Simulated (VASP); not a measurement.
# HCl: band edges, masses and strain, part 2 of 10

Aim: the gap of HCl, the masses at its band edges and their response to strain. The start is a computed cell from the Materials Project.

VASP 6.6.1, plane waves and PAW; the level of theory is named at each step.

So far: Starting point; Relaxation of the atoms.

## Step 3: Bands on a dense mesh

Level of this step: PBEsol; plane waves and PAW (H, Cl) (VASP).

A dense even mesh and a path are solved together, since either alone can miss a band edge.

INCAR reads:

```
SYSTEM = HCl
PREC = Accurate
ENCUT = 400
EDIFF = 1E-06
NELM = 100
ISMEAR = 0
SIGMA = 0.02
LREAL = .FALSE.
ALGO = Normal
GGA = PS
NBANDS = 16
LORBIT = 11
LWAVE = .FALSE.
LCHARG = .FALSE.
KPAR = 4
ISIF = 2
```

POSCAR reads:

```
HCl
1.0
   -2.1253690000      2.8741810000      2.1719040000
    2.1253690000     -2.8741810000      2.1719040000
    2.1253690000      2.8741810000     -2.1719040000
H Cl
1 1
Direct
    0.6854374480      0.6854374480      0.0000000000
    0.9825625520      0.9825625520      0.0000000000
```

KPOINTS reads:

```
Automatic mesh
0
Gamma
14 14 14
0 0 0
```

KPOINTS_OPT reads:

```
Line mode
24
Line-mode
Reciprocal
  0.00000000   0.00000000   0.00000000 GAMMA
  0.38670376  -0.38670376  -0.38670376 X

  0.38670376  -0.38670376  -0.38670376 X
  0.27945932  -0.49394820  -0.27945932 L

  0.27945932  -0.49394820  -0.27945932 L
  0.00000000  -0.50000000   0.00000000 T

  0.00000000  -0.50000000   0.00000000 T
 -0.25000000  -0.25000000  -0.25000000 W

 -0.25000000  -0.25000000  -0.25000000 W
  0.00000000   0.00000000  -0.50000000 R

  0.00000000   0.00000000  -0.50000000 R
 -0.38670376   0.38670376  -0.61329624 X1

 -0.38670376   0.38670376  -0.61329624 X1
 -0.50000000   0.50000000  -0.50000000 Z

 -0.50000000   0.50000000  -0.50000000 Z
  0.00000000   0.00000000   0.00000000 GAMMA

  0.00000000   0.00000000   0.00000000 GAMMA
 -0.39275556  -0.39275556   0.39275556 Y

 -0.39275556  -0.39275556   0.39275556 Y
 -0.50000000   0.00000000   0.00000000 S

 -0.50000000   0.00000000   0.00000000 S
 -0.25000000  -0.25000000  -0.25000000 W

 -0.27945932  -0.50605180   0.27945932 L1
 -0.39275556  -0.39275556   0.39275556 Y

 -0.60724444   0.39275556  -0.39275556 Y1
 -0.50000000   0.50000000  -0.50000000 Z
```

The projector-augmented-wave data sets are H and Cl (PBE family, release 64).

On the command line:

```bash
> mpirun -np 4 vasp_std
```

The log of the run:

```text
[banner, memory and clock lines left out]
running    4 mpi-ranks, on    1 nodes
 distrk:  each k-point on    1 cores,    4 groups
 distr:  one band on    1 cores,    1 groups

 POSCAR found type information on POSCAR H Cl
 POSCAR found :  2 types and       2 ions
 [... a notice as in an earlier step ...]

 LDA part: xc-table for (Slater+PW92), standard interpolation
 POSCAR, INCAR and KPOINTS ok, starting setup
 FFT: planning ... GRIDC
 FFT: planning ... GRID_SOFT
 FFT: planning ... GRID
 WAVECAR not read
 entering main loop
       N       E                     dE             d eps       ncg     rms          rms(c)
DAV:   1     0.213867229246E+02    0.21387E+02   -0.24949E+03 13712   0.306E+02
DAV:   2    -0.497389762441E+01   -0.26361E+02   -0.25095E+02 18672   0.780E+01
DAV:   3    -0.632042734625E+01   -0.13465E+01   -0.13445E+01 16984   0.165E+01
DAV:   4    -0.632662959784E+01   -0.62023E-02   -0.62021E-02 17984   0.138E+00
DAV:   5    -0.632668189545E+01   -0.52298E-04   -0.52297E-04 17048   0.127E-01    0.737E+00
DAV:   6    -0.618687558457E+01    0.13981E+00   -0.15704E-01 17592   0.140E+00    0.424E+00
DAV:   7    -0.615926997099E+01    0.27606E-01   -0.10468E-01 18376   0.120E+00    0.950E-01
DAV:   8    -0.616028974384E+01   -0.10198E-02   -0.97514E-03 16512   0.416E-01    0.185E-01
DAV:   9    -0.616063816380E+01   -0.34842E-03   -0.70941E-04 19040   0.120E-01    0.563E-02
DAV:  10    -0.616077429951E+01   -0.13614E-03   -0.15457E-04 16560   0.484E-02    0.118E-02
DAV:  11    -0.616078802760E+01   -0.13728E-04   -0.13354E-05 19072   0.169E-02    0.199E-02
DAV:  12    -0.616078862504E+01   -0.59744E-06   -0.31751E-07 16312   0.279E-03
   1 F= -.61607886E+01 E0= -.61607886E+01  d E =-.813676E-20
 Start KPOINTS_OPT (optional k-point list driver)
k-point batch [1-312\312]
       N       E                     dE             ncg
DAV:   1    -0.114893125540E+05   -0.80871E+05    10000
DAV:   2    -0.191480754368E+05   -0.76588E+04    13712
DAV:   3    -0.195384099983E+05   -0.39033E+03    12232
DAV:   4    -0.195401054713E+05   -0.16955E+01    13352
DAV:   5    -0.195401193132E+05   -0.13842E-01    12256
DAV:   6    -0.195401194875E+05   -0.17436E-03    13392
DAV:   7    -0.195401194900E+05   -0.24845E-05    10456
DAV:   8    -0.195401194902E+05   -0.20849E-06    10488
```

Wall time 59 s (4 MPI ranks of AMD EPYC 7R43, shared host); peak memory 1.6 GiB; 3.9 min of CPU time.

From OUTCAR (step 3):

```text
The static configuration has the point symmetry C_2v.

 Found    428 irreducible k-points:

   k-points           NKPTS =    428   k-points in BZ     NKDIM =    428   number of bands    NBANDS=     16

   NELECT =       8.0000    total number of electrons

 E-fermi :  -3.7459

 k-point     1 :       0.0000    0.0000    0.0000
  band No.  band energies     occupation
      1     -17.5387      2.00000
      2      -7.5776      2.00000
      3      -3.8719      2.00000
      4      -3.8624      2.00000
      5       1.2225      0.00000
      6       4.9095      0.00000
      7       7.9853      0.00000
      8       8.8808      0.00000
      9       9.7121      0.00000
    ...

 k-point     2 :       0.0714    0.0000    0.0000
  band No.  band energies     occupation
      1     -17.5313      2.00000
      2      -7.6156      2.00000
      3      -3.8987      2.00000
      4      -3.8697      2.00000
      5       1.3498      0.00000
      6       4.9288      0.00000
      7       7.8837      0.00000
      8       8.9082      0.00000
      9       9.6157      0.00000
    ...

  Total       -0.0856416     -0.1760765      0.0023753      0.0000000      0.0000000      0.0000000
  in kB       -2.5855091     -5.3157294      0.0717105      0.0000000      0.0000000      0.0000000
  external PRESSURE =      -2.6098427 kB  Pullay stress =       0.0000000 kB

 POSITION                                       TOTAL-FORCE (eV/Angst)
 -----------------------------------------------------------------------------------
      0.00000      0.00000      2.97741         0.000000      0.000000      0.000111
      0.00000      0.00000      4.26806        -0.000000     -0.000000     -0.000111
 -----------------------------------------------------------------------------------
    total drift:                               -0.000003     -0.000003      0.000555

  FREE ENERGIE OF THE ION-ELECTRON SYSTEM (eV)
  ---------------------------------------------------
  free  energy   TOTEN  =        -6.1607886250 eV

  energy  without entropy=       -6.1607886250  energy(sigma->0) =       -6.16078863

[... 6 parts as in an earlier step ...]

[... 7 further parts left out ...]
```

This step gave:

```
SCF cycles                        : 12
bands                             : 16
irreducible k-points              : 428
Fermi energy                      : -3.746 eV
pressure                          : -0.2610 GPa
least gap on mesh and path        : 5.084 eV
least direct gap on mesh and path : 5.085 eV
```

The electronic bands at the labelled points (eV, zero at the valence-band top; v1 is the highest filled band, c1 the lowest empty one):

| point | v3 | v2 | v1 | c1 | c2 | c3 | c4 |
| --- | --- | --- | --- | --- | --- | --- | --- |
| Γ | -3.72 | -0.01 | 0.00 | 5.09 | 8.77 | 11.85 | 12.74 |
| 0.48 of the way | -3.77 | -0.60 | -0.26 | 5.84 | 9.16 | 11.20 | 12.40 |
| X | -3.93 | -0.84 | -0.58 | 5.72 | 9.76 | 11.47 | 13.20 |
| 0.48 of the way | -3.99 | -0.81 | -0.57 | 5.93 | 9.77 | 11.31 | 12.57 |
| L | -4.14 | -0.74 | -0.52 | 6.57 | 9.79 | 10.91 | 11.77 |
| 0.52 of the way | -4.31 | -0.59 | -0.48 | 8.03 | 8.88 | 10.03 | 11.94 |
| T | -4.37 | -0.60 | -0.37 | 8.34 | 9.04 | 9.70 | 11.48 |
| 0.52 of the way | -4.36 | -0.62 | -0.40 | 8.76 | 8.98 | 10.00 | 11.21 |
| W | -4.36 | -0.64 | -0.42 | 8.94 | 9.26 | 10.38 | 10.82 |
| 0.48 of the way | -4.12 | -0.90 | -0.21 | 7.10 | 9.75 | 10.78 | 10.91 |
| R | -3.81 | -1.07 | -0.09 | 5.82 | 10.46 | 10.62 | 11.46 |
| 0.48 of the way | -3.85 | -0.96 | -0.34 | 5.87 | 10.09 | 10.82 | 12.00 |
| X1 | -3.93 | -0.84 | -0.58 | 5.72 | 9.76 | 11.47 | 13.20 |
| 0.52 of the way | -3.96 | -0.94 | -0.45 | 5.60 | 9.47 | 11.74 | 13.97 |
| Z | -3.98 | -0.97 | -0.40 | 5.56 | 9.33 | 11.85 | 14.56 |
| 0.48 of the way | -3.86 | -0.61 | -0.22 | 5.73 | 8.93 | 12.12 | 12.70 |
| Γ | -3.72 | -0.01 | 0.00 | 5.09 | 8.77 | 11.85 | 12.74 |
| 0.48 of the way | -4.29 | -0.27 | -0.08 | 7.30 | 9.39 | 10.62 | 12.05 |
| Y | -4.18 | -0.85 | -0.33 | 6.41 | 9.64 | 11.30 | 12.51 |
| 0.52 of the way | -4.37 | -0.59 | -0.21 | 7.78 | 9.22 | 10.90 | 11.87 |
| S | -4.43 | -0.42 | -0.14 | 8.44 | 8.84 | 10.57 | 11.53 |
| 0.48 of the way | -4.40 | -0.42 | -0.39 | 8.86 | 9.18 | 9.93 | 11.14 |
| W | -4.36 | -0.64 | -0.42 | 8.94 | 9.26 | 10.38 | 10.82 |
| jump to L1 | -4.14 | -0.74 | -0.52 | 6.57 | 9.79 | 10.91 | 11.77 |
| 0.48 of the way | -4.17 | -0.82 | -0.39 | 6.46 | 9.76 | 11.17 | 11.96 |
| Y | -4.18 | -0.85 | -0.33 | 6.41 | 9.64 | 11.30 | 12.51 |

Of the projections kept (H, Cl), the largest for each band there; the rest of the weight can lie on other orbitals:

| point | v3 | v2 | v1 | c1 | c2 | c3 | c4 |
| --- | --- | --- | --- | --- | --- | --- | --- |
| Γ | Cl 0.74 | Cl 0.99 | Cl 0.99 | Cl 0.72 | H 0.62 | H 0.94 | - |
| X | Cl 0.74 | Cl 0.99 | Cl 0.99 | Cl 0.51 | Cl 0.96 | Cl 0.99 | Cl 0.64 |
| L | Cl 0.73 | Cl 0.99 | Cl 0.99 | Cl 0.55 | Cl 0.87 | Cl 0.94 | Cl 0.73 |
| T | Cl 0.73 | Cl 0.99 | Cl 0.99 | Cl 0.58 | Cl 0.63 | H 0.92 | Cl 0.58 |
| W | Cl 0.73 | Cl 0.99 | Cl 0.99 | Cl 0.66 | Cl 0.84 | Cl 0.88 | H 0.91 |
| R | Cl 0.74 | Cl 0.99 | Cl 0.99 | Cl 0.56 | Cl 0.99 | H 0.62 | H 0.84 |

The electronic bands as a text plot (rows in eV, shown from -4.4 to 11.1 only; labels by their first letter):

```
   10.8 |    ++   +      +++++++++            +++++ +++++  +++
   10.1 |      +   ++  +++  ++ ++++              ++      +++++
    9.5 |   +++ ++++ ++  +++       +++++       ++  +++    +++ +++
    8.8 |+++        +++++++             +++++++       +++++++
    8.2 |           +++                         ++    +++
    7.5 |          +       +                      +  +
    6.9 |         +         +                  +    +
    6.2 |    ++  +           +                +    +         +++
    5.6 | +++  ++             +++++++++++++  +                  +
    4.9 |+                                 ++
    4.3 |
    3.6 |
    3.0 |
    2.4 |
    1.7 |
    1.1 |
    0.4 |
   -0.2 |*****    * ************** ******************************
   -0.9 |   *****************************        *****     ******
   -1.5 |
   -2.2 |
   -2.8 |
   -3.5 |****                             ***
   -4.1 |    *****************************   ********************
         Γ      X L   T  W    R   X  Z      Γ      Y    S  W|Y|YZ
```

At this level the gap is 5.08 eV.

On this path the gap is direct, 5.09 eV, with the valence top at Γ and the conduction bottom at Γ.

## Step 4: Effective masses

Masses follow from the curvature at each edge; two step lengths test the parabola and the numerical noise.

INCAR reads:

```
SYSTEM = HCl
PREC = Accurate
ENCUT = 400
EDIFF = 1E-08
NELM = 100
ISMEAR = 0
SIGMA = 0.02
LREAL = .FALSE.
ALGO = Normal
GGA = PS
NBANDS = 10
LORBIT = 11
LWAVE = .FALSE.
LCHARG = .FALSE.
KPAR = 4
```

POSCAR is that of step 3.

KPOINTS reads:

```
Automatic mesh
0
Gamma
10 10 10
0 0 0
```

KPOINTS_OPT reads:

```
points round the band edges
26
Reciprocal
  0.0000000000   0.0000000000   0.0000000000 1
  0.0000000000   0.0000000000   0.0000000000 1
  0.0027061039  -0.0027061039  -0.0027061039 1
 -0.0027061039   0.0027061039   0.0027061039 1
 -0.0036595209   0.0036595209  -0.0036595209 1
  0.0036595209  -0.0036595209   0.0036595209 1
 -0.0027653541  -0.0027653541   0.0027653541 1
  0.0027653541   0.0027653541  -0.0027653541 1
  0.0101478895  -0.0101478895  -0.0101478895 1
 -0.0101478895   0.0101478895   0.0101478895 1
 -0.0137232034   0.0137232034  -0.0137232034 1
  0.0137232034  -0.0137232034   0.0137232034 1
 -0.0103700777  -0.0103700777   0.0103700777 1
  0.0103700777   0.0103700777  -0.0103700777 1
  0.0027061039  -0.0027061039  -0.0027061039 1
 -0.0027061039   0.0027061039   0.0027061039 1
 -0.0036595209   0.0036595209  -0.0036595209 1
  0.0036595209  -0.0036595209   0.0036595209 1
 -0.0027653541  -0.0027653541   0.0027653541 1
  0.0027653541   0.0027653541  -0.0027653541 1
  0.0101478895  -0.0101478895  -0.0101478895 1
 -0.0101478895   0.0101478895   0.0101478895 1
 -0.0137232034   0.0137232034  -0.0137232034 1
  0.0137232034  -0.0137232034   0.0137232034 1
 -0.0103700777  -0.0103700777   0.0103700777 1
  0.0103700777   0.0103700777  -0.0103700777 1
```

On the command line:

```bash
> mpirun -np 4 vasp_std
```

The log of the run:

```text
[... set-up lines as in an earlier step ...]
 entering main loop
       N       E                     dE             d eps       ncg     rms          rms(c)
DAV:   1     0.235009893373E+02    0.23501E+02   -0.27146E+03  3436   0.493E+02
DAV:   2    -0.456947326307E+01   -0.28070E+02   -0.27194E+02  4238   0.101E+02
DAV:   3    -0.631457156387E+01   -0.17451E+01   -0.17435E+01  4168   0.264E+01
DAV:   4    -0.632657827993E+01   -0.12007E-01   -0.12005E-01  4378   0.260E+00
DAV:   5    -0.632667908271E+01   -0.10080E-03   -0.10080E-03  4484   0.218E-01    0.737E+00
DAV:   6    -0.618710702948E+01    0.13957E+00   -0.22020E-01  3900   0.224E+00    0.417E+00
DAV:   7    -0.615898108196E+01    0.28126E-01   -0.12461E-01  4000   0.179E+00    0.107E+00
DAV:   8    -0.616030368231E+01   -0.13226E-02   -0.92661E-03  3820   0.600E-01    0.180E-01
DAV:   9    -0.616053976533E+01   -0.23608E-03   -0.42671E-04  4076   0.143E-01    0.799E-02
DAV:  10    -0.616077481002E+01   -0.23504E-03   -0.18194E-04  3754   0.850E-02    0.234E-02
DAV:  11    -0.616078489467E+01   -0.10085E-04   -0.89099E-06  4454   0.185E-02    0.262E-02
DAV:  12    -0.616078784841E+01   -0.29537E-05   -0.24398E-06  3788   0.102E-02    0.438E-03
DAV:  13    -0.616078816075E+01   -0.31234E-06   -0.53069E-07  4084   0.421E-03    0.138E-03
DAV:  14    -0.616078824450E+01   -0.83746E-07   -0.49595E-08  3794   0.153E-03    0.152E-03
DAV:  15    -0.616078822377E+01    0.20725E-07   -0.85262E-09  4096   0.535E-04    0.298E-04
DAV:  16    -0.616078822114E+01    0.26324E-08   -0.14920E-09  3666   0.253E-04
   1 F= -.61607882E+01 E0= -.61607882E+01  d E =-.393927E-27
 Start KPOINTS_OPT (optional k-point list driver)
k-point batch [1-26\26]
       N       E                     dE             ncg
DAV:   1     0.184251965649E+04   -0.10727E+04      520
DAV:   2     0.976976250152E+03   -0.86554E+03      680
DAV:   3     0.927633654515E+03   -0.49343E+02      628
DAV:   4     0.927334727804E+03   -0.29893E+00      780
DAV:   5     0.927333910814E+03   -0.81699E-03      612
DAV:   6     0.927333901931E+03   -0.88827E-05      676
DAV:   7     0.927333901921E+03   -0.10881E-07      692
DAV:   8     0.927333901921E+03    0.84924E-10      688
```

Run time: 16 s. Hardware: 4 MPI ranks; peak memory 0.74 GiB; 61 s of CPU time.

OUTCAR, selected parts (step 4):

```text
The static configuration has the point symmetry C_2v.

 Found    171 irreducible k-points:

   NELECT =       8.0000    total number of electrons

 E-fermi :  -3.7179

 k-point     1 :       0.0000    0.0000    0.0000
  band No.  band energies     occupation
      1     -17.5380      2.00000
      2      -7.5773      2.00000
      3      -3.8713      2.00000
      4      -3.8617      2.00000
      5       1.2240      0.00000
      6       4.9093      0.00000
      7       7.9850      0.00000
      8       8.8810      0.00000
      9       9.7122      0.00000
    ...

 k-point     2 :       0.1000    0.0000   -0.0000
  band No.  band energies     occupation
      1     -17.5238      2.00000
      2      -7.6502      2.00000
      3      -3.9222      2.00000
      4      -3.8758      2.00000
      5       1.4706      0.00000
      6       4.9439      0.00000
      7       7.8041      0.00000
      8       8.9064      0.00000
      9       9.5725      0.00000
    ...

  Total       -0.0908707     -0.1818481     -0.0033768      0.0000000      0.0000000      0.0000000
  in kB       -2.7433773     -5.4899751     -0.1019466      0.0000000      0.0000000      0.0000000
  external PRESSURE =      -2.7784330 kB  Pullay stress =       0.0000000 kB

 POSITION                                       TOTAL-FORCE (eV/Angst)
 -----------------------------------------------------------------------------------
      0.00000      0.00000      2.97741         0.000000      0.000000     -0.000226
      0.00000      0.00000      4.26806        -0.000000     -0.000000      0.000226
 -----------------------------------------------------------------------------------
    total drift:                               -0.000002     -0.000002      0.000050

  FREE ENERGIE OF THE ION-ELECTRON SYSTEM (eV)
  ---------------------------------------------------
  free  energy   TOTEN  =        -6.1607882211 eV

  energy  without entropy=       -6.1607882211  energy(sigma->0) =       -6.16078822

[... 10 parts as in an earlier step ...]

[... 4 further parts left out ...]
```

Numbers from this step:

- SCF cycles: 16
- bands: 10
- irreducible k-points: 171
- Fermi energy: -3.718 eV
- pressure: -0.2778 GPa

Central differences; holes have negative curvature. Effective masses along the Cartesian axes:

| edge | band from the gap | direction | step (Å⁻¹) | mass (electron masses) |
| --- | --- | --- | --- | --- |
| VBM | -1 | x | 0.008 | -1.098 |
| VBM | -2 | x | 0.008 | -4.433 |
| VBM | -1 | y | 0.008 | -4.45 |
| VBM | -2 | y | 0.008 | -1.269 |
| VBM | -1 | z | 0.008 | -18.42 |
| VBM | -2 | z | 0.008 | -4.279 |
| VBM | -1 | x | 0.03 | -1.1 |
| VBM | -2 | x | 0.03 | -4.433 |
| VBM | -1 | y | 0.03 | -4.453 |
| VBM | -2 | y | 0.03 | -1.272 |
| VBM | -1 | z | 0.03 | -18.42 |
| VBM | -2 | z | 0.03 | -4.279 |
| CBM | 1 | x | 0.008 | 0.8763 |
| CBM | 1 | y | 0.008 | 0.8202 |
| CBM | 1 | z | 0.008 | 0.4037 |
| CBM | 1 | x | 0.03 | 0.8794 |
| CBM | 1 | y | 0.03 | 0.8232 |
| CBM | 1 | z | 0.03 | 0.4034 |

The run ends at a pressure of -0.28 GPa, with forces up to 2.3e-4 eV/Å.

(Part 2 of 10 ends here.)

[Lines on the potential files, build, host, timing and source positions are cut from VASP's logs without a mark.]

[Logs are printed without paths, hosts, clocks, repeated set-up lines and the standing remarks that a program may print on its own settings, such as how far it seeks lower states.]

[Hosts, paths, dates, database ids (printed as entryN), source tags and the programs' standing remarks are cut or masked in the printed files.]

[In band tables of VASP the shares of atoms and orbitals are scaled to a sum of 1 inside the atoms' spheres.]
